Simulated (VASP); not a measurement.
# Hf3TaSi4O16 (a cell with a defect) in VASP: settings compared

Hf3TaSi4O16 (a cell with a defect) is run at these levels: LDA, PBE, r2SCAN; tasks: single point.

Program: VASP 6.6.1. These are calculated values, not measurements. Logs are shortened: lines on timing, memory, paths and dates and some standing lists are left out, and cuts for length are marked.

### Step 1. The cell of the first run

The cell holds a defect, 24 atoms: a = 6.647 Å, b = 6.647 Å, c = 6.015 Å, α = 90.00°, β = 90.00°, γ = 90.00°.

### Step 2. Single point, LDA

File INCAR:

```
SYSTEM = Hf3TaSi4O16
PREC = Accurate
ENCUT = 520
EDIFF = 1E-6
ISMEAR = -1
SIGMA = 0.01
LREAL = .FALSE.
LASPH = .TRUE.
NELM = 120
ALGO = Normal
ISIF = 2
LWAVE = .FALSE.
LCHARG = .FALSE.
NBANDS = 94
NELECT = 154.0
GGA_COMPAT = .FALSE.
```

File KPOINTS:

```
Automatic mesh
0
Gamma
  1 1 1
  0.25 0.25 0.25
```

File POSCAR:

```
Hf3TaSi4O16
1.0
    6.6465279248      0.0000000000      0.0000000000
    0.0000000000      6.6465279248      0.0000000000
    0.0000000000      0.0000000000      6.0147349639
Hf Ta Si O
3 1 4 16
Direct
   -0.0007176982      0.0017836296      0.0006424697
   -0.0002332169      0.4992866131      0.2571329399
    0.5017228010      0.0011663131      0.7440769852
    0.4989936201      0.5018979929      0.5007303305
   -0.0014097271      0.5018286936      0.7503580206
    0.4993103538      0.0023362574      0.2509530733
    0.0026081475     -0.0015548900      0.5006232070
    0.5003615413      0.5005181300      0.0006657078
    0.0041429668      0.8172445606      0.3174209930
    0.5016868888      0.3197954916      0.8149444067
    0.1819354222      0.5016258143      0.5708846728
    0.6841075723      0.0030793868      0.0695744309
    0.3174046743      0.0034506973      0.0664807847
    0.8177119677      0.5041406153      0.5668484417
    0.0028910720      0.1825334358      0.3211588990
    0.5024815542      0.6837821770      0.8181740577
    0.3169832736      0.4985296292      0.1830354133
    0.8186238064     -0.0016705045      0.6802127701
   -0.0027667107      0.6838318997      0.9347578381
    0.4968005257      0.1832915381      0.4344472390
   -0.0020775860      0.3170349700      0.9316996433
    0.4996323235      0.8190406033      0.4305872443
    0.1838143505     -0.0031383214      0.6837750559
    0.6810571195      0.4991051321      0.1864151114
```

Potentials or basis: VASP PAW LDA potentials, release 64 (Hf_pv, Ta_pv, Si, O).

Started as:

```
> cat potpaw_LDA.64/Hf_pv/POTCAR potpaw_LDA.64/Ta_pv/POTCAR potpaw_LDA.64/Si/POTCAR potpaw_LDA.64/O/POTCAR > POTCAR
> mpirun -np 1 vasp_std > vasp.out
```

OUTCAR:

```text
SYSTEM = Hf3TaSi4O16
   PREC = Accurate
   ENCUT = 520
   EDIFF = 1E-6
   ISMEAR = -1
   LREAL = .FALSE.
   LASPH = .TRUE.
   NELM = 120
   ISIF = 2
   NELECT = 154.0

 ion  position               nearest neighbor table
   1  0.999  0.002  0.001-  12 2.14  21 2.14  19 2.15  13 2.15   9 2.27  23 2.27  18 2.27  15 2.27
                             7 3.01   7 3.01   2 3.65   3 3.65   3 3.68   2 3.68
   2  1.000  0.499  0.257-  15 2.14   9 2.14  17 2.15  24 2.16  14 2.22  11 2.24  19 2.29  21 2.30
                             5 2.97   5 3.05   4 3.63   4 3.64   1 3.65   1 3.68
   3  0.502  0.001  0.744-  18 2.14  23 2.14  16 2.16  10 2.16  20 2.22  22 2.24  13 2.29  12 2.30
                             6 2.97   6 3.05   4 3.63   4 3.64   1 3.65   1 3.68
   4  0.499  0.502  0.501-  11 2.15  22 2.15  20 2.15  14 2.16  10 2.24  24 2.24  16 2.26  17 2.26
                             8 3.01   8 3.01   3 3.63   2 3.63   3 3.64   2 3.64
   5  0.999  0.502  0.750-  11 1.63  14 1.63  19 1.64  21 1.64   2 2.97   2 3.05
   6  0.499  0.002  0.251-  22 1.63  20 1.63  13 1.64  12 1.64   3 2.97   3 3.05
   7  0.003  0.998  0.501-  18 1.63  15 1.63  23 1.63   9 1.63   1 3.01   1 3.01
   8  0.500  0.501  0.001-  16 1.64  17 1.64  24 1.64  10 1.64   4 3.01   4 3.01
   9  0.004  0.817  0.317-   7 1.63   2 2.14   1 2.27
  10  0.502  0.320  0.815-   8 1.64   3 2.16   4 2.24
  11  0.182  0.502  0.571-   5 1.63   4 2.15   2 2.24
  12  0.684  0.003  0.070-   6 1.64   1 2.14   3 2.30
  13  0.317  0.003  0.066-   6 1.64   1 2.15   3 2.29
  14  0.818  0.504  0.567-   5 1.63   4 2.16   2 2.22
[... 8 lines left out ...]
  23  0.184  0.997  0.684-   7 1.63   3 2.14   1 2.27
  24  0.681  0.499  0.186-   8 1.64   2 2.16   4 2.24

  LATTYP: Found a simple tetragonal cell.
 ALAT       =     6.6465279248
 C/A-ratio  =     0.9049439094

  Lattice vectors:

 A1 = (   6.6465279248,   0.0000000000,   0.0000000000)
 A2 = (   0.0000000000,   6.6465279248,   0.0000000000)
 A3 = (   0.0000000000,   0.0000000000,   6.0147349639)

Analysis of symmetry for initial positions (statically):
=====================================================================
 Subroutine PRICEL returns:
 Original cell was already a primitive cell.

 Routine SETGRP: Setting up the symmetry group for a
 simple tetragonal supercell.

 Subroutine GETGRP returns: Found  1 space group operations
 (whereof  1 operations were pure point group operations)
 out of a pool of 16 trial point group operations.

The static configuration has the point symmetry C_1 .

Analysis of symmetry for dynamics (positions and initial velocities):
=====================================================================
 Subroutine PRICEL returns:
 Original cell was already a primitive cell.

 Routine SETGRP: Setting up the symmetry group for a
 simple tetragonal supercell.

 Subroutine GETGRP returns: Found  1 space group operations
 (whereof  1 operations were pure point group operations)
 out of a pool of 16 trial point group operations.

The dynamic configuration has the point symmetry C_1 .

 Subroutine INISYM returns: Found  1 space group operations
 (whereof  1 operations are pure point group operations),
 and found     1 'primitive' translations

----------------------------------------------------------------------------------------

                                     Primitive cell

  volume of cell :     265.7089

  direct lattice vectors                    reciprocal lattice vectors
     6.646527925  0.000000000  0.000000000     0.150454495  0.000000000  0.000000000
     0.000000000  6.646527925  0.000000000     0.000000000  0.150454495  0.000000000
     0.000000000  0.000000000  6.014734964     0.000000000  0.000000000  0.166258365

  length of vectors
     6.646527925  6.646527925  6.014734964     0.150454495  0.150454495  0.166258365

  position of ions in fractional coordinates (direct lattice)
     0.999282302  0.001783630  0.000642470
     0.999766783  0.499286613  0.257132940
     0.501722801  0.001166313  0.744076985
     0.498993620  0.501897993  0.500730330
     0.998590273  0.501828694  0.750358021
     0.499310354  0.002336257  0.250953073
[... 16 lines left out ...]
     0.183814351  0.996861679  0.683775056
     0.681057119  0.499105132  0.186415111

  ion indices of the primitive-cell ions
   primitive index   ion index
                 1           1
                 2           2
                 3           3
                 4           4
                 5           5
                 6           6
[... 16 lines left out ...]
                23          23
                24          24

----------------------------------------------------------------------------------------

 KPOINTS: Automatic mesh

Automatic generation of k-mesh.
 Grid dimensions read from file:
 generate k-points for:    1    1    1

 Generating k-lattice:

  Cartesian coordinates                     Fractional coordinates (reciprocal lattice)
     0.150454495  0.000000000  0.000000000     1.000000000  0.000000000  0.000000000
     0.000000000  0.150454495  0.000000000     0.000000000  1.000000000  0.000000000
     0.000000000  0.000000000  0.166258365     0.000000000  0.000000000  1.000000000

  Length of vectors
     0.150454495  0.150454495  0.166258365

  Shift w.r.t. Gamma in fractional coordinates (k-lattice)
     0.250000000  0.250000000  0.250000000

 Subroutine IBZKPT returns following result:
 ===========================================

 Found      4 irreducible k-points:

 Following reciprocal coordinates:
            Coordinates               Weight
  0.250000  0.250000  0.250000      2.000000
 -0.250000  0.250000  0.250000      2.000000
 -0.250000 -0.250000  0.250000      2.000000
  0.250000 -0.250000  0.250000      2.000000
   k-points           NKPTS =      4   k-points in BZ     NKDIM =      4   number of bands    NBANDS=     94
   number of dos      NEDOS =    301   number of ions     NIONS =     24
   total plane-waves  NPLWV = 120000
   dimension x,y,z NGX =    50 NGY =   50 NGZ =   48
   dimension x,y,z NGXF=   100 NGYF=  100 NGZF=   96
   ions per type =               3   1   4  16
   NGX,Y,Z   is equivalent  to a cutoff of  12.51, 12.51, 13.27 a.u.
   NGXF,Y,Z  is equivalent  to a cutoff of  25.01, 25.01, 26.53 a.u.
 SYSTEM =  Hf3TaSi4O16
   PREC   = accura    normal or accurate (medium, high low for compatibility)
   ISTART =      0    job   : 0-new  1-cont  2-samecut
   ICHARG =      2    charge: 1-file 2-atom 10-const
   ISPIN  =      1    spin polarized calculation?
   LNONCOLLINEAR =      F non collinear calculations
   LSORBIT =      F    spin-orbit coupling
   LASPH  =      T    aspherical Exc in radial PAW
   ENCUT  =  520.0 eV  38.22 Ry    6.18 a.u.  12.36 12.36 11.18*2*pi/ulx,y,z
   NELM   =    120;   NELMIN=  2; NELMDL= -5     # of ELM steps
   EDIFF  = 0.1E-05   stopping-criterion for ELM
   LREAL  =      F    real-space projection
   EDIFFG = 0.1E-04   stopping-criterion for IOM
   NSW    =      0    number of steps for IOM
   IBRION =     -1    ionic relax: 0-MD 1-quasi-New 2-CG
   NFREE  =      0    steps in history (QN), initial steepest desc. (CG)
   ISIF   =      2    stress and relaxation
   ISYM   =      2    0-nonsym 1-usesym 2-fastsym
   POTIM  = 0.5000    time-step for ionic-motion
   TEBEG  =    0.0;   TEEND  =   0.0 temperature during run
   PSTRESS=    0.0 pullay stress
   NELECT =     154.0000    total number of electrons
   NUPDOWN=      -1.0000    fix difference up-down
   EMIN   =  10.00;   EMAX   =-10.00  energy-range for DOS
   EFERMI =   0.00;   METHOD = LEGACY
   ISMEAR =    -1;   SIGMA  =   0.01  broadening in eV -4-tet -1-fermi 0-gaus
   EFERMI_NEDOS =   21; number of points for ismear=-14 and -15
   IALGO  =     38    algorithm
   IMIX   =      4    mixing-type and parameters
     AMIX     =   0.40;   BMIX     =  1.00
     AMIX_MAG =   1.60;   BMIX_MAG =  1.00
  volume/ion in A,a.u.               =      11.07        74.71
  Fermi-wavevector in a.u.,A,eV,Ry     =   1.364938  2.579359 25.348423  1.863057
  Thomas-Fermi vector in A             =   2.491210
   LORBIT       =      0    0 simple, 1 ext, 2 COOP (PROOUT), +10 PAW based schemes
   GGA     = CA    functional components
   LHFCALC =     F    Hartree Fock is set to
   AEXX    =    0.0000 exact exchange contribution
   IVDW    =     0    specifies the selected vdW correction
   LEPSILON=     F    determine dielectric tensor
   LRPA    =     F    only Hartree local field effects (RPA)
 non-spin polarized calculation
  energy-cutoff  :      520.00
  volume of cell :      265.71
 maximum number of plane-waves:      7149
 NGX is ok and might be reduce to    50
   NGX = 25   NGY = 25   NGZ = 23

 number of electron     154.0000000 magnetization

 Free energy of the ion-electron system (eV)
  ---------------------------------------------------
  ext. energy  EPLUGINS =         0.00000000
  ---------------------------------------------------
  free energy    TOTEN  =      -227.43399548 eV

  energy without entropy =     -227.43398189  energy(sigma->0) =     -227.43398868

 E-fermi :   8.0612     XC(G=0): -11.5131

 val. band max:        7.9626944853   @ k =  -0.2500  -0.2500   0.2500
 cond. band min:       8.1645415224   @ k =  -0.2500  -0.2500   0.2500
 fundamental gap:      0.2018470371
 Fermi energy:         8.0612412390

 k-point     1 :       0.2500    0.2500    0.2500
  band No.  band energies     occupation
      1     -29.8272      2.00000
      2     -28.9085      2.00000
      3     -28.8918      2.00000
      4     -26.2990      2.00000
      5     -26.2313      2.00000
      6     -26.2268      2.00000
[... 81 lines left out ...]
     88       9.6851      0.00000
     89       9.8077      0.00000

 k-point     2 :      -0.2500    0.2500    0.2500
  band No.  band energies     occupation
      1     -29.8272      2.00000
      2     -28.9085      2.00000
      3     -28.8918      2.00000
      4     -26.2991      2.00000
      5     -26.2304      2.00000
      6     -26.2278      2.00000
[... 81 lines left out ...]
     88       9.6910      0.00000
     89       9.8082      0.00000

 k-point     3 :      -0.2500   -0.2500    0.2500
  band No.  band energies     occupation
      1     -29.8272      2.00000
      2     -28.9085      2.00000
      3     -28.8918      2.00000
      4     -26.2991      2.00000
      5     -26.2313      2.00000
      6     -26.2269      2.00000
[... 81 lines left out ...]
     88       9.6938      0.00000
     89       9.7948      0.00000

 k-point     4 :       0.2500   -0.2500    0.2500
  band No.  band energies     occupation
      1     -29.8272      2.00000
      2     -28.9085      2.00000
      3     -28.8918      2.00000
      4     -26.2991      2.00000
      5     -26.2304      2.00000
      6     -26.2278      2.00000
[... 81 lines left out ...]
     88       9.6909      0.00000
     89       9.8072      0.00000
 [bands above 89 left out]

------------------------ aborting loop because EDIFF is reached ----------------------------------------

  FORCE on cell =-STRESS in cart. coord.  units (eV):
  Direction    XX          YY          ZZ          XY          YZ          ZX
  --------------------------------------------------------------------------------------
  -------------------------------------------------------------------------------------
  Total       -5.7867369     -5.8146942    -14.7741186      0.2024613     -0.1435028     -0.1244934
  in kB      -34.8929876    -35.0615654    -89.0852904      1.2208052     -0.8652963     -0.7506730
  external PRESSURE =     -53.0132811 kB  Pullay stress =       0.0000000 kB

 VOLUME and BASIS-vectors are now :
 -----------------------------------------------------------------------------
  energy-cutoff  :      520.00
  volume of cell :      265.71
      direct lattice vectors                 reciprocal lattice vectors
     6.646527925  0.000000000  0.000000000     0.150454495  0.000000000  0.000000000
     0.000000000  6.646527925  0.000000000     0.000000000  0.150454495  0.000000000
     0.000000000  0.000000000  6.014734964     0.000000000  0.000000000  0.166258365

 POSITION                                       TOTAL-FORCE (eV/Angst)
 -----------------------------------------------------------------------------------
      6.64176      0.01185      0.00386         0.159494     -0.158015     -0.002475
      6.64498      3.31852      1.54659        -0.002521      0.112455     -0.002191
      3.33471      0.00775      4.47543        -0.106705     -0.001339      0.010502
      3.31658      3.33588      3.01176         0.053991     -0.043201     -0.001821
      6.63716      3.33542      4.51320        -0.018193      0.023064      0.056853
      3.31868      0.01553      1.50942        -0.017239      0.017283     -0.053153
[... 16 lines left out ...]
      1.22173      6.62567      4.11273        -0.031255      0.057687      0.137900
      4.52667      3.31732      1.12124         0.078920      0.004047      0.157371
 -----------------------------------------------------------------------------------
    total drift:                               -0.000422      0.001026      0.000855

  FREE ENERGIE OF THE ION-ELECTRON SYSTEM (eV)
  ---------------------------------------------------
  free  energy   TOTEN  =      -227.4339954833 eV

  energy  without entropy=     -227.4339818862  energy(sigma->0) =     -227.43398868
```

Run time: 9.7 min. Hardware: 1 thread of Intel Xeon 8481C, shared host; peak memory 0.33 GiB.

What came out:

```
Free energy   : -227.4340 eV
Largest force : 0.306 eV/Å
```

Forces on the atoms (eV/Å):
```
Hf   0.159 -0.158 -0.002
Hf  -0.003  0.112 -0.002
Hf  -0.107 -0.001  0.011
Ta   0.054 -0.043 -0.002
Si  -0.018  0.023  0.057
Si  -0.017  0.017 -0.053
Si   0.036 -0.035  0.001
Si  -0.005  0.003  0.002
O   -0.060  0.038 -0.130
O   -0.001 -0.081 -0.160
O   -0.021 -0.004 -0.306
O    0.053  0.016 -0.204
O   -0.053 -0.013 -0.133
O    0.027 -0.077 -0.170
O   -0.044  0.061 -0.249
O   -0.046  0.023 -0.248
O   -0.014  0.046  0.249
O   -0.070  0.041  0.243
O    0.017  0.037  0.132
O    0.078 -0.037  0.163
O   -0.016 -0.057  0.212
O    0.001  0.026  0.294
O   -0.031  0.058  0.138
O    0.079  0.004  0.157
```

Levels at points of the mesh, in eV from the Fermi level:
```csv
k point,band 75,band 76,band 77,band 78,band 79,band 80
"(0.25, 0.25, 0.25)",-5.83,-5.52,-0.12,0.10,0.17,0.27
```

Caveat: the cell carries a net charge on a neutralising background, which shifts energy and pressure; the cell is charged against a uniform background, so pressure and absolute levels hang on convention; spin-orbit coupling is left out, which moves the levels of the heavy elements.

### Step 3. Single point, PBE

Edit INCAR of step 2 so:

```diff
@@ -4,3 +4,3 @@
 EDIFF = 1E-6
-ISMEAR = -1
+ISMEAR = 0
 SIGMA = 0.01
@@ -13,2 +13,3 @@
 LCHARG = .FALSE.
+GGA = PE
 NBANDS = 94
```

KPOINTS is that of step 2.

Edit POSCAR of step 2 so:

```diff
@@ -2,5 +2,5 @@
 1.0
-    6.6465279248      0.0000000000      0.0000000000
-    0.0000000000      6.6465279248      0.0000000000
-    0.0000000000      0.0000000000      6.0147349639
+    6.6465279200      0.0000000000      0.0000000000
+    0.0000000000      6.6465279200      0.0000000000
+    0.0000000000      0.0000000000      6.0147349600
 Hf Ta Si O
```

Potentials or basis: VASP PAW PBE potentials, release 64 (Hf_pv, Ta_pv, Si, O).

Started as:

```
> cat potpaw_PBE.64/Hf_pv/POTCAR potpaw_PBE.64/Ta_pv/POTCAR potpaw_PBE.64/Si/POTCAR potpaw_PBE.64/O/POTCAR > POTCAR
> mpirun -np 1 vasp_std > vasp.out
```

Wall time 5 min (1 thread of Intel Xeon 8481C, shared host); peak memory 0.39 GiB.

It converged, with:

```
Free energy   : -206.7598 eV
Largest force : 0.240 eV/Å
```

Forces in eV/Å, atoms in the order of the input:
```
Hf   0.164 -0.161 -0.002
Hf  -0.005  0.110  0.028
Hf  -0.103  0.001 -0.019
Ta   0.052 -0.042 -0.003
Si  -0.019  0.023 -0.004
Si  -0.017  0.018  0.008
Si   0.036 -0.036  0.001
Si  -0.007  0.004  0.002
O   -0.053 -0.042 -0.067
O    0.003 -0.193 -0.008
O   -0.023 -0.005 -0.173
O    0.137  0.019 -0.147
O   -0.139 -0.010 -0.079
O    0.030 -0.070 -0.034
O   -0.042  0.148 -0.184
O   -0.043  0.134 -0.099
O   -0.124  0.044  0.102
O   -0.157  0.040  0.178
O    0.014  0.122  0.078
O    0.071 -0.040  0.027
O   -0.019 -0.141  0.155
O    0.003  0.027  0.161
O    0.049  0.052  0.075
O    0.190  0.000  0.006
```

Levels at points of the mesh, in eV from the Fermi level:
```tsv
k point	band 73	band 74	band 75	band 76	band 77	band 78	band 79	band 80	band 81	band 82
(0.25, 0.25, 0.25)	-6.01	-5.96	-5.90	-5.59	-0.07	0.17	0.21	0.33	0.61	0.70
```

Caveat: the cell carries a net charge on a neutralising background, which shifts energy and pressure; the cell is charged against a uniform background, so pressure and absolute levels hang on convention; spin-orbit coupling is left out, which moves the levels of the heavy elements.

### Step 4. Single point, r2SCAN

Edit POSCAR of step 3 so:

```diff
@@ -2,5 +2,5 @@
 1.0
-    6.6465279200      0.0000000000      0.0000000000
-    0.0000000000      6.6465279200      0.0000000000
-    0.0000000000      0.0000000000      6.0147349600
+    6.6465279248      0.0000000000      0.0000000000
+    0.0000000000      6.6465279248      0.0000000000
+    0.0000000000      0.0000000000      6.0147349639
 Hf Ta Si O
```

File INCAR.step1:

```
ALGO = Normal ; EDIFF = 1E-5
ENCUT = 580 ; GGA = PE
GGA_COMPAT = False ; ISMEAR = -1
LASPH = True ; LCHARG = False
LREAL = False ; LWAVE = True
NBANDS = 94 ; NELECT = 154.0
NELM = 120 ; PREC = Accurate
SIGMA = 0.01
```

File INCAR.step2:

```
ALGO = Normal ; EDIFF = 1E-6
ENCUT = 580 ; GGA_COMPAT = False
ISIF = 2 ; ISMEAR = -1
ISTART = 1 ; LASPH = True
LCHARG = False ; LMIXTAU = True
LREAL = False ; LWAVE = False
METAGGA = R2SCAN ; NBANDS = 94
NELECT = 154.0 ; NELM = 120
PREC = Accurate ; SIGMA = 0.01
```

KPOINTS is that of step 3.

Started as:

```
> cat potpaw_PBE.64/Hf_pv/POTCAR potpaw_PBE.64/Ta_pv/POTCAR potpaw_PBE.64/Si/POTCAR potpaw_PBE.64/O/POTCAR > POTCAR
> cp INCAR.step1 INCAR
> mpirun -np 1 vasp_std > vasp.out
> cp INCAR.step2 INCAR
> mpirun -np 1 vasp_std > vasp.out
```

It took 14 min on 1 thread of Intel Xeon (Emerald Rapids), shared host; peak memory 0.47 GiB.

Results (log left out):

```
Free energy   : -385.8254 eV
Largest force : 0.583 eV/Å
```

Forces on the atoms (eV/Å):
```
Hf   0.169 -0.167 -0.002
Hf  -0.011  0.123  0.175
Hf  -0.117  0.007 -0.166
Ta   0.060 -0.049 -0.004
Si  -0.012  0.025 -0.185
Si  -0.019  0.011  0.188
Si   0.037 -0.036  0.001
Si  -0.005  0.002  0.002
O   -0.064  0.178  0.090
O    0.001 -0.043  0.284
O   -0.509 -0.011  0.080
O   -0.012  0.018 -0.027
O    0.026 -0.015  0.060
O    0.518 -0.076  0.223
O   -0.048 -0.064 -0.048
O   -0.049 -0.011  0.178
O    0.022  0.051 -0.175
O    0.054  0.045  0.041
O    0.020 -0.043 -0.061
O    0.078 -0.529 -0.230
O   -0.017  0.009  0.035
O    0.008  0.512 -0.092
O   -0.170  0.062 -0.081
O    0.040  0.002 -0.285
```

Levels at points of the mesh, in eV from the Fermi level:
```tsv
k point	band 73	band 74	band 75	band 76	band 77	band 78	band 79	band 80	band 81	band 82
(0.25, 0.25, 0.25)	-6.53	-6.48	-6.41	-6.10	-0.14	0.15	0.20	0.34	0.70	0.82
```

Caveat: the cell carries a net charge on a neutralising background, which shifts energy and pressure; the cell is charged against a uniform background, so pressure and absolute levels hang on convention; the PAW data sets were made with another functional, which shifts forces and pressure a little; spin-orbit coupling is left out, which moves the levels of the heavy elements.

(Part 1 of 2 ends here.)
